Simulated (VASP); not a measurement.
Hf3B: relaxation of the atoms with PBEsol

Slab: Hf3B, a slab with vacuum.

```
Hf B
1.0
     3.12407    0.00000    0.00000
    -1.56203    2.70552    0.00000
     0.00000    0.00000   24.10158
Hf B
3 1
Direct
  0.66667 0.33333 0.35267
  0.33333 0.66667 0.45313
  0.00000 0.00000 0.55359
  0.00000 0.00000 0.66146
```

```yaml
Program: VASP 6.6.1
Task: relaxation of the atoms
Functional: PBEsol
Potentials_or_basis: VASP PAW PBE potentials, release 64 (Hf_pv, B)
Cutoff: 520 eV
k_mesh: 9 × 9 × 1
Occupations: gaussian, width 0.1 eV
Spin: no spin polarisation
Dipole_correction: yes
Atoms_held_fixed_from_0: "[0]"
Further_INCAR_settings: ALGO = Normal; EDIFF = 1e-06; IBRION = 2; EDIFFG = -0.03; NSW = 90
```

The energy gained by relaxing is 47.4 meV/atom and the ionic steps are 16.

Step by step:
```tsv
step	energy change (eV)	largest force on free atoms (eV/Å)	pressure (GPa)
1	0.0000	1.2214	-1.93
2	-0.1055	0.7891	-2.03
3	-0.1623	0.2734	-1.74
4	-0.1624	0.2628	-1.77
5	-0.1700	0.1715	-1.71
6	-0.1751	0.2535	-1.60
7	-0.1790	0.1558	-1.52
8	-0.1798	0.2165	-1.48
9	-0.1838	0.1584	-1.39
10	-0.1890	0.0839	-1.13
11	-0.1890	0.0831	-1.12
12	-0.1895	0.0549	-1.05
13	-0.1895	0.0328	-1.07
14	-0.1895	0.0330	-1.07
15	-0.1895	0.0340	-1.07
16	-0.1897	0.0100	-1.06
```

Final structure:
```
CELL_PARAMETERS angstrom
3.12407 0.00000 0.00000
-1.56203 2.70552 0.00000
0.00000 0.00000 24.10158
ATOMIC_POSITIONS crystal
Hf 0.66667 0.33333 0.35267
Hf 0.33333 0.66667 0.45114
Hf 0.00000 0.00000 0.55464
B 0.00000 0.00000 0.65061
```

Levels at points of the mesh, in eV from the Fermi level:
| k point | band 12 | band 13 | band 14 | band 15 | band 16 | band 17 | band 18 | band 19 | band 20 |
| --- | --- | --- | --- | --- | --- | --- | --- | --- | --- |
| (0.00, 0.00, 0.00) | -4.85 | -3.82 | -0.79 | -0.03 | 0.99 | 1.18 | 1.18 | 1.35 | 1.47 |

It took 11 min on 1 thread of Intel(R) Xeon(R) Platinum 8259CL CPU @ 2.50GHz (Skylake/Cascade Lake), on a shared host, peak memory 0.33 GiB.

Caveat: the PAW data sets were made with another functional, which shifts forces and pressure a little; spin-orbit coupling is left out, which moves the levels of the heavy elements.
